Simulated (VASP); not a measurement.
# Gap, carriers and strain in HfS2 (P-3m1), part 3 of 10

Wanted: where the band edges of HfS2 lie, how heavy the carriers are and how strain moves the gap. The start is a computed cell from the Materials Project.

VASP 6.6.1, plane waves and PAW; the level of theory is named at each step.

So far, least gap on mesh and path (eV): step 3 (bands on a dense mesh) 1.17.

**5. Bands with spin-orbit coupling**

This step: PBE, spin-orbit coupling; plane waves and PAW (Hf_pv, S) (VASP 6.6.1).

Spin-orbit coupling can split and shift the band edges, more so for heavy elements, so the bands are solved again with spinors.

INCAR

```
SYSTEM = HfS2
PREC = Accurate
ENCUT = 400
EDIFF = 1E-06
NELM = 100
ISMEAR = 0
SIGMA = 0.02
LREAL = .FALSE.
ALGO = Normal
GGA = PE
LNONCOLLINEAR = .TRUE.
MAGMOM = 0 0 0 0 0 0 0 0 0
NBANDS = 34
GGA_COMPAT = .FALSE.
LASPH = .TRUE.
LSORBIT = .TRUE.
LMAXMIX = 4
LORBIT = 11
LWAVE = .FALSE.
LCHARG = .FALSE.
KPAR = 4
ISIF = 2
```

POSCAR

```
HfS2
1.0
    3.6396640000      0.0000000000      0.0000000000
   -1.8198320000      3.1520420000      0.0000000000
    0.0000000000      0.0000000000      6.0555620000
Hf S
1 2
Direct
    0.0000000000      0.0000000000      0.0000000000
    0.6666670000      0.3333330000      0.7618284402
    0.3333330000      0.6666670000      0.2381715598
```

KPOINTS

```
Automatic mesh
0
Gamma
8 8 6
0 0 0
```

KPOINTS_OPT

```
Line mode
16
Line-mode
Reciprocal
  0.00000000   0.00000000   0.00000000 GAMMA
  0.50000000   0.00000000   0.00000000 M

  0.50000000   0.00000000   0.00000000 M
  0.33333333   0.33333333   0.00000000 K

  0.33333333   0.33333333   0.00000000 K
  0.00000000   0.00000000   0.00000000 GAMMA

  0.00000000   0.00000000   0.00000000 GAMMA
  0.00000000   0.00000000   0.50000000 A

  0.00000000   0.00000000   0.50000000 A
  0.50000000   0.00000000   0.50000000 L

  0.50000000   0.00000000   0.50000000 L
  0.33333333   0.33333333   0.50000000 H

  0.33333333   0.33333333   0.50000000 H
  0.00000000   0.00000000   0.50000000 A

  0.50000000   0.00000000   0.50000000 L
  0.50000000   0.00000000   0.00000000 M

  0.33333333   0.33333333   0.00000000 K
  0.33333333   0.33333333   0.50000000 H
```

Potentials, in the order of the species: Hf_pv and S (PBE family, release 64).

On the command line:

```bash
> mpirun -np 4 vasp_ncl
```

Output:

```text
[... set-up lines as in an earlier step ...]
 entering main loop
       N       E                     dE             d eps       ncg     rms          rms(c)
DAV:   1     0.989246976128E+02    0.98925E+02   -0.91569E+03  3488   0.938E+02
DAV:   2    -0.182247390451E+02   -0.11715E+03   -0.11193E+03  4380   0.245E+02
DAV:   3    -0.252807504924E+02   -0.70560E+01   -0.69961E+01  4352   0.520E+01
DAV:   4    -0.254151543847E+02   -0.13440E+00   -0.13424E+00  4520   0.842E+00
DAV:   5    -0.254179339396E+02   -0.27796E-02   -0.27786E-02  4538   0.116E+00    0.550E+01
DAV:   6    -0.236499045793E+02    0.17680E+01   -0.37222E+00  3846   0.108E+01    0.382E+01
DAV:   7    -0.235616898586E+02    0.88215E-01   -0.90933E-01  4342   0.608E+00    0.187E+01
DAV:   8    -0.235903910632E+02   -0.28701E-01   -0.14000E-01  4450   0.200E+00    0.323E+00
DAV:   9    -0.235613101035E+02    0.29081E-01   -0.88649E-02  3848   0.172E+00    0.947E-01
DAV:  10    -0.235612634842E+02    0.46619E-04   -0.15429E-02  4340   0.697E-01    0.466E-01
DAV:  11    -0.235612868701E+02   -0.23386E-04   -0.71536E-04  4108   0.157E-01    0.127E-01
DAV:  12    -0.235613064333E+02   -0.19563E-04   -0.26096E-05  4422   0.355E-02    0.643E-02
DAV:  13    -0.235613161517E+02   -0.97184E-05   -0.12029E-05  3700   0.222E-02    0.515E-02
DAV:  14    -0.235613169747E+02   -0.82302E-06   -0.87777E-06  4368   0.168E-02
   1 F= -.23561317E+02 E0= -.23561317E+02  d E =-.230685E-21  mag=    -0.0000    -0.0000    -0.0000
 Start KPOINTS_OPT (optional k-point list driver)
k-point batch [1-50\144]
       N       E                     dE             ncg
DAV:   1    -0.400493830399E+04   -0.24326E+05     3640
DAV:   2    -0.949087332850E+04   -0.54859E+04     4380
DAV:   3    -0.981944710351E+04   -0.32857E+03     4378
DAV:   4    -0.982634442325E+04   -0.68973E+01     4338
DAV:   5    -0.982652012700E+04   -0.17570E+00     4420
DAV:   6    -0.982652537689E+04   -0.52499E-02     4402
DAV:   7    -0.982652556744E+04   -0.19055E-03     4436
DAV:   8    -0.982652557610E+04   -0.86605E-05     3680
DAV:   9    -0.982652557659E+04   -0.48619E-06     3002
[...]
k-point batch [101-144\144]
       N       E                     dE             ncg
DAV:   1     0.549987418332E+03   -0.29052E+05     3272
DAV:   2    -0.419072301360E+04   -0.47407E+04     3800
DAV:   3    -0.446570938166E+04   -0.27499E+03     3824
DAV:   4    -0.447127689402E+04   -0.55675E+01     3888
DAV:   5    -0.447140893355E+04   -0.13204E+00     3802
DAV:   6    -0.447141313630E+04   -0.42028E-02     3916
DAV:   7    -0.447141327926E+04   -0.14296E-03     3784
DAV:   8    -0.447141328565E+04   -0.63848E-05     3198
DAV:   9    -0.447141328603E+04   -0.38625E-06     2488
```

Elapsed: 2.4 min, on 4 MPI ranks of Intel Xeon Platinum 8488C (Sapphire Rapids), shared host; peak memory 1.6 GiB.

From OUTCAR (step 5):

```text
   k-points           NKPTS =     50   k-points in BZ     NKDIM =     50   number of bands    NBANDS=     34

   NELECT =      22.0000    total number of electrons

 E-fermi :   3.0363

 k-point     1 :       0.0000    0.0000    0.0000
  band No.  band energies     occupation
    ...
     18       2.7195      1.00000
     19       2.8690      1.00000
     20       2.8690      1.00000
     21       2.9108      1.00000
     22       2.9108      1.00000
     23       4.8570      0.00000
     24       4.8570      0.00000
     25       4.9021      0.00000
     26       4.9021      0.00000
     27       5.5739      0.00000
    ...

  Total        0.1557535      0.1557535      0.4216624      0.0000000      0.0000000      0.0000000
  in kB        3.5920353      3.5920365      9.7245096      0.0000000      0.0000000      0.0000000
  external PRESSURE =       5.6361938 kB  Pullay stress =       0.0000000 kB

 POSITION                                       TOTAL-FORCE (eV/Angst)
 -----------------------------------------------------------------------------------
      0.00000      0.00000      0.00000        -0.000000      0.000000      0.000000
      1.81983      1.05068      4.61330        -0.000000      0.000000      0.000733
     -0.00000      2.10136      1.44226         0.000000     -0.000000     -0.000733
 -----------------------------------------------------------------------------------
    total drift:                                0.000000     -0.000000      0.000000

  FREE ENERGIE OF THE ION-ELECTRON SYSTEM (eV)
  ---------------------------------------------------
  free  energy   TOTEN  =       -23.5613169747 eV

  energy  without entropy=      -23.5613169747  energy(sigma->0) =      -23.56131697

 Spin-Orbit-Coupling matrix elements
 Ion:    1  E_soc:     -1.2847287
 Ion:    2  E_soc:     -0.0030413
 Ion:    3  E_soc:     -0.0030413

 magnetization (x)
# of ion       s       p       d       tot
------------------------------------------
    1        0.000   0.000   0.000   0.000
    2        0.000   0.000   0.000   0.000
    3        0.000   0.000   0.000   0.000
--------------------------------------------------
tot          0.000   0.000   0.000   0.000

 magnetization (y)
# of ion       s       p       d       tot
------------------------------------------
    1        0.000   0.000   0.000   0.000
    2        0.000  -0.000   0.000  -0.000
    3       -0.000   0.000   0.000  -0.000
--------------------------------------------------
tot         -0.000  -0.000   0.000  -0.000

 magnetization (z)
# of ion       s       p       d       tot
------------------------------------------
    1        0.000   0.000   0.000   0.000
    2        0.000   0.000   0.000   0.000
    3        0.000   0.000   0.000   0.000
--------------------------------------------------
tot          0.000   0.000   0.000   0.000

[... 7 parts as in an earlier step ...]

[... 9 further parts left out ...]
```

Numbers from this step:

```
SCF cycles                        : 14
bands                             : 34
free energy (TOTEN)               : -23.56 eV
Fermi energy                      : 3.036 eV
pressure                          : 0.5636 GPa
least gap on mesh and path        : 1.113 eV
least direct gap on mesh and path : 1.901 eV
valence top at k                  : 0, 0, 0
least direct gap at k             : 0, 0.25, 0.1667
```

The spin moment in the PAW sphere vanishes on all atoms.

On-site spin-orbit energy by atom:

| atom | on-site spin-orbit energy (eV) |
| --- | --- |
| Hf1 | -1.28 |
| S2 | 0.00 |
| S3 | 0.00 |

Electronic bands along the path, in eV, zero at the valence-band top; v1 is the highest filled band, c1 the lowest empty one:

| point | v4 | v3 | v2 | v1 | c1 | c2 | c3 | c4 |
| --- | --- | --- | --- | --- | --- | --- | --- | --- |
| Γ | -0.04 | -0.04 | 0.00 | 0.00 | 1.95 | 1.95 | 1.99 | 1.99 |
| 0.53 of the way | -1.05 | -1.05 | -0.53 | -0.53 | 1.59 | 1.59 | 3.26 | 3.26 |
| M | -1.81 | -1.81 | -1.23 | -1.23 | 1.26 | 1.26 | 3.89 | 3.89 |
| 0.53 of the way | -2.15 | -2.15 | -1.59 | -1.59 | 2.19 | 2.19 | 3.62 | 3.62 |
| K | -2.05 | -2.05 | -1.62 | -1.62 | 2.59 | 2.59 | 3.55 | 3.55 |
| 0.47 of the way | -1.73 | -1.73 | -0.63 | -0.63 | 2.23 | 2.23 | 2.82 | 2.82 |
| Γ | -0.04 | -0.04 | 0.00 | 0.00 | 1.95 | 1.95 | 1.99 | 1.99 |
| 0.47 of the way | -0.17 | -0.17 | -0.04 | -0.04 | 1.95 | 1.95 | 1.98 | 1.98 |
| A | -0.22 | -0.22 | -0.10 | -0.10 | 1.94 | 1.94 | 1.96 | 1.96 |
| 0.47 of the way | -0.96 | -0.96 | -0.76 | -0.76 | 1.62 | 1.62 | 3.14 | 3.14 |
| L | -1.12 | -1.12 | -0.87 | -0.87 | 1.11 | 1.11 | 3.90 | 3.90 |
| 0.47 of the way | -1.80 | -1.80 | -1.17 | -1.17 | 1.82 | 1.82 | 3.70 | 3.70 |
| H | -1.81 | -1.81 | -1.80 | -1.80 | 2.74 | 2.74 | 3.27 | 3.27 |
| 0.53 of the way | -1.54 | -1.54 | -0.74 | -0.74 | 2.34 | 2.34 | 2.47 | 2.47 |
| A | -0.22 | -0.22 | -0.10 | -0.10 | 1.94 | 1.94 | 1.96 | 1.96 |
| jump to L | -1.12 | -1.12 | -0.87 | -0.87 | 1.11 | 1.11 | 3.90 | 3.90 |
| 0.53 of the way | -1.42 | -1.42 | -1.12 | -1.12 | 1.21 | 1.21 | 3.89 | 3.89 |
| M | -1.81 | -1.81 | -1.23 | -1.23 | 1.26 | 1.26 | 3.89 | 3.89 |
| jump to K | -2.05 | -2.05 | -1.62 | -1.62 | 2.59 | 2.59 | 3.55 | 3.55 |
| 0.47 of the way | -1.94 | -1.94 | -1.80 | -1.80 | 2.66 | 2.66 | 3.42 | 3.42 |
| H | -1.81 | -1.81 | -1.80 | -1.80 | 2.74 | 2.74 | 3.27 | 3.27 |

Of the projections kept (Hf, S), the largest for each band there; the rest of the weight can lie on other orbitals:

| point | v4 | v3 | v2 | v1 | c1 | c2 | c3 | c4 |
| --- | --- | --- | --- | --- | --- | --- | --- | --- |
| Γ | S 0.96 | S 0.96 | S 0.94 | S 0.94 | Hf 0.98 | Hf 0.98 | Hf 0.97 | Hf 0.97 |
| M | S 0.85 | S 0.85 | S 0.83 | S 0.83 | Hf 0.79 | Hf 0.79 | Hf 0.99 | Hf 0.99 |
| K | S 0.72 | S 0.72 | S 0.77 | S 0.77 | Hf 0.98 | Hf 0.98 | Hf 0.78 | Hf 0.78 |
| Γ | S 0.96 | S 0.96 | S 0.94 | S 0.94 | Hf 0.98 | Hf 0.98 | Hf 0.97 | Hf 0.97 |
| A | S 0.93 | S 0.93 | S 0.94 | S 0.94 | Hf 0.98 | Hf 0.98 | Hf 0.97 | Hf 0.97 |
| L | S 0.81 | S 0.81 | S 0.86 | S 0.86 | Hf 0.85 | Hf 0.85 | Hf 0.99 | Hf 0.99 |

**6. Effective masses with spin-orbit coupling**

The masses are taken again with the coupling, at the edges of the step before.

Changes to INCAR since step 5:

```diff
@@ -3,3 +3,3 @@
 ENCUT = 400
-EDIFF = 1E-06
+EDIFF = 1E-08
 NELM = 100
@@ -21,2 +21 @@
 KPAR = 4
-ISIF = 2
```

POSCAR is that of step 5.

KPOINTS is that of step 5.

KPOINTS_OPT

```
points round the band edges
26
Reciprocal
  0.0000000000   0.0000000000   0.0000000000 1
  0.5000000000  -0.0000000000   0.5000000000 1
 -0.0046341641   0.0023170821   0.0000000000 1
  0.0046341641  -0.0023170821   0.0000000000 1
  0.0000000000  -0.0040133045   0.0000000000 1
  0.0000000000   0.0040133045   0.0000000000 1
  0.0000000000   0.0000000000  -0.0077101810 1
  0.0000000000   0.0000000000   0.0077101810 1
 -0.0173781155   0.0086890578   0.0000000000 1
  0.0173781155  -0.0086890578   0.0000000000 1
  0.0000000000  -0.0150498920   0.0000000000 1
  0.0000000000   0.0150498920   0.0000000000 1
  0.0000000000   0.0000000000  -0.0289131788 1
  0.0000000000   0.0000000000   0.0289131788 1
  0.4953658359   0.0023170821   0.5000000000 1
  0.5046341641  -0.0023170821   0.5000000000 1
  0.5000000000  -0.0040133045   0.5000000000 1
  0.5000000000   0.0040133045   0.5000000000 1
  0.5000000000   0.0000000000   0.4922898190 1
  0.5000000000   0.0000000000   0.5077101810 1
  0.4826218845   0.0086890578   0.5000000000 1
  0.5173781155  -0.0086890578   0.5000000000 1
  0.5000000000  -0.0150498920   0.5000000000 1
  0.5000000000   0.0150498920   0.5000000000 1
  0.5000000000   0.0000000000   0.4710868212 1
  0.5000000000   0.0000000000   0.5289131788 1
```

On the command line:

```bash
> mpirun -np 4 vasp_ncl
```

Output:

```text
[... set-up lines as in an earlier step ...]
 entering main loop
       N       E                     dE             d eps       ncg     rms          rms(c)
[... 12 cycles as in an earlier step ...]
DAV:  13    -0.235613161517E+02   -0.97184E-05   -0.12029E-05  3708   0.222E-02    0.515E-02
DAV:  14    -0.235613169747E+02   -0.82299E-06   -0.87778E-06  4368   0.168E-02    0.944E-03
DAV:  15    -0.235613179172E+02   -0.94253E-06   -0.17152E-06  4032   0.823E-03    0.419E-03
DAV:  16    -0.235613180201E+02   -0.10292E-06   -0.92905E-08  4240   0.176E-03    0.236E-03
DAV:  17    -0.235613180667E+02   -0.46537E-07   -0.79859E-09  3328   0.493E-04    0.150E-03
DAV:  18    -0.235613181040E+02   -0.37311E-07   -0.13629E-08  3394   0.640E-04    0.738E-04
DAV:  19    -0.235613180970E+02    0.69720E-08   -0.68024E-10  2430   0.173E-04
   1 F= -.23561318E+02 E0= -.23561318E+02  d E =-.617292E-21  mag=    -0.0000    -0.0000    -0.0000
 Start KPOINTS_OPT (optional k-point list driver)
k-point batch [1-26\26]
       N       E                     dE             ncg
DAV:   1    -0.181728962598E+04   -0.10596E+05     1872
DAV:   2    -0.466854491661E+04   -0.28513E+04     2306
DAV:   3    -0.485504767370E+04   -0.18650E+03     2154
DAV:   4    -0.485998006709E+04   -0.49324E+01     2298
DAV:   5    -0.486010387317E+04   -0.12381E+00     2306
DAV:   6    -0.486010797664E+04   -0.41035E-02     2412
DAV:   7    -0.486010811503E+04   -0.13839E-03     2360
DAV:   8    -0.486010812122E+04   -0.61876E-05     2382
DAV:   9    -0.486010812157E+04   -0.35045E-06     2166
DAV:  10    -0.486010812158E+04   -0.16053E-07     1750
DAV:  11    -0.486010812158E+04   -0.15316E-08     1586
```

The job ended after 97 s (4 MPI ranks; peak memory 1.6 GiB).

OUTCAR, selected parts (step 6):

```text
   NELECT =      22.0000    total number of electrons

 E-fermi :   3.0350

 k-point     1 :       0.0000    0.0000    0.0000
  band No.  band energies     occupation
    ...
     18       2.7197      1.00000
     19       2.8692      1.00000
     20       2.8692      1.00000
     21       2.9110      1.00000
     22       2.9110      1.00000
     23       4.8573      0.00000
     24       4.8573      0.00000
     25       4.9024      0.00000
     26       4.9024      0.00000
     27       5.5742      0.00000
    ...

  Total        0.1573989      0.1573990      0.4224104      0.0000000     -0.0000000      0.0000000
  in kB        3.6299833      3.6299845      9.7417609      0.0000000     -0.0000000      0.0000000
  external PRESSURE =       5.6672429 kB  Pullay stress =       0.0000000 kB

 POSITION                                       TOTAL-FORCE (eV/Angst)
 -----------------------------------------------------------------------------------
      0.00000      0.00000      0.00000         0.000000      0.000000      0.000000
      1.81983      1.05068      4.61330        -0.000000      0.000000      0.001349
     -0.00000      2.10136      1.44226         0.000000     -0.000000     -0.001349
 -----------------------------------------------------------------------------------
    total drift:                                0.000000     -0.000000     -0.000000

  FREE ENERGIE OF THE ION-ELECTRON SYSTEM (eV)
  ---------------------------------------------------
  free  energy   TOTEN  =       -23.5613180970 eV

  energy  without entropy=      -23.5613180970  energy(sigma->0) =      -23.56131810

 Spin-Orbit-Coupling matrix elements
 Ion:    1  E_soc:     -1.2847098
 Ion:    2  E_soc:     -0.0030412
 Ion:    3  E_soc:     -0.0030412

 magnetization (x)
# of ion       s       p       d       tot
------------------------------------------
    1       -0.000   0.000   0.000   0.000
    2       -0.000   0.000   0.000  -0.000
    3        0.000  -0.000   0.000  -0.000
--------------------------------------------------
tot         -0.000  -0.000   0.000  -0.000

 magnetization (y)
# of ion       s       p       d       tot
------------------------------------------
    1       -0.000   0.000   0.000  -0.000
    2        0.000   0.000   0.000   0.000
    3        0.000   0.000   0.000   0.000
--------------------------------------------------
tot         -0.000   0.000   0.000  -0.000

 magnetization (z)
# of ion       s       p       d       tot
------------------------------------------
    1        0.000  -0.000   0.000   0.000
    2        0.000   0.000   0.000   0.000
    3        0.000   0.000   0.000   0.000
--------------------------------------------------
tot          0.000  -0.000   0.000   0.000

[... 9 parts as in an earlier step ...]

[... 8 further parts left out ...]
```

Numbers from this step:

- SCF cycles: 19
- Fermi energy: 3.035 eV
- pressure: 0.5667 GPa

The spin moment in the PAW sphere vanishes on all atoms.

On-site spin-orbit energy by atom:

| atom | on-site spin-orbit energy (eV) |
| --- | --- |
| Hf1 | -1.28 |
| S2 | 0.00 |
| S3 | 0.00 |

Central differences; holes have negative curvature. Effective masses along the Cartesian axes:

| edge | band from the gap | direction | step (Å⁻¹) | mass (electron masses) |
| --- | --- | --- | --- | --- |
| VBM | -1 | x | 0.008 | -0.2401 |
| VBM | -2 | x | 0.008 | -0.2401 |
| VBM | -3 | x | 0.008 | -0.9075 |
| VBM | -4 | x | 0.008 | -0.9075 |
| VBM | -1 | y | 0.008 | -0.2401 |
| VBM | -2 | y | 0.008 | -0.24 |
| VBM | -3 | y | 0.008 | -0.9076 |
| VBM | -4 | y | 0.008 | -0.9076 |
| VBM | -1 | z | 0.008 | -4.263 |
| VBM | -2 | z | 0.008 | -4.262 |
| VBM | -3 | z | 0.008 | -0.4029 |
| VBM | -4 | z | 0.008 | -0.4029 |
| VBM | -1 | x | 0.03 | -0.2506 |
| VBM | -2 | x | 0.03 | -0.2506 |
| VBM | -3 | x | 0.03 | -0.8981 |
| VBM | -4 | x | 0.03 | -0.8981 |
| VBM | -1 | y | 0.03 | -0.2507 |
| VBM | -2 | y | 0.03 | -0.2507 |
| VBM | -3 | y | 0.03 | -0.8988 |
| VBM | -4 | y | 0.03 | -0.8988 |
| VBM | -1 | z | 0.03 | -4.316 |
| VBM | -2 | z | 0.03 | -4.316 |
| VBM | -3 | z | 0.03 | -0.4163 |
| VBM | -4 | z | 0.03 | -0.4163 |
| CBM | 1 | x | 0.008 | 0.709 |
| CBM | 2 | x | 0.008 | 0.7091 |
| CBM | 1 | y | 0.008 | 0.3233 |
| CBM | 2 | y | 0.008 | 0.3233 |
| CBM | 1 | z | 0.008 | 1.816 |
| CBM | 2 | z | 0.008 | 1.816 |
| CBM | 1 | x | 0.03 | 0.7096 |
| CBM | 2 | x | 0.03 | 0.7096 |
| CBM | 1 | y | 0.03 | 0.3251 |
| CBM | 2 | y | 0.03 | 0.3251 |
| CBM | 1 | z | 0.03 | 1.825 |
| CBM | 2 | z | 0.03 | 1.825 |

(Continued in part 4 of 10.)

[Lines on the potential files, build, host, timing and source positions are cut from VASP's logs without a mark.]

[Logs are printed without paths, hosts, clocks, repeated set-up lines and the standing remarks that a program may print on its own settings, such as how far it seeks lower states.]

[Hosts, paths, dates, database ids (printed as entryN), source tags and the programs' standing remarks are cut or masked in the printed files.]

[In band tables of VASP the shares of atoms and orbitals are scaled to a sum of 1 inside the atoms' spheres.]

[Gaps and slopes under strain along one axis are those of the sampled path and mesh points; where strain splits equal valleys, another of them can be the edge.]
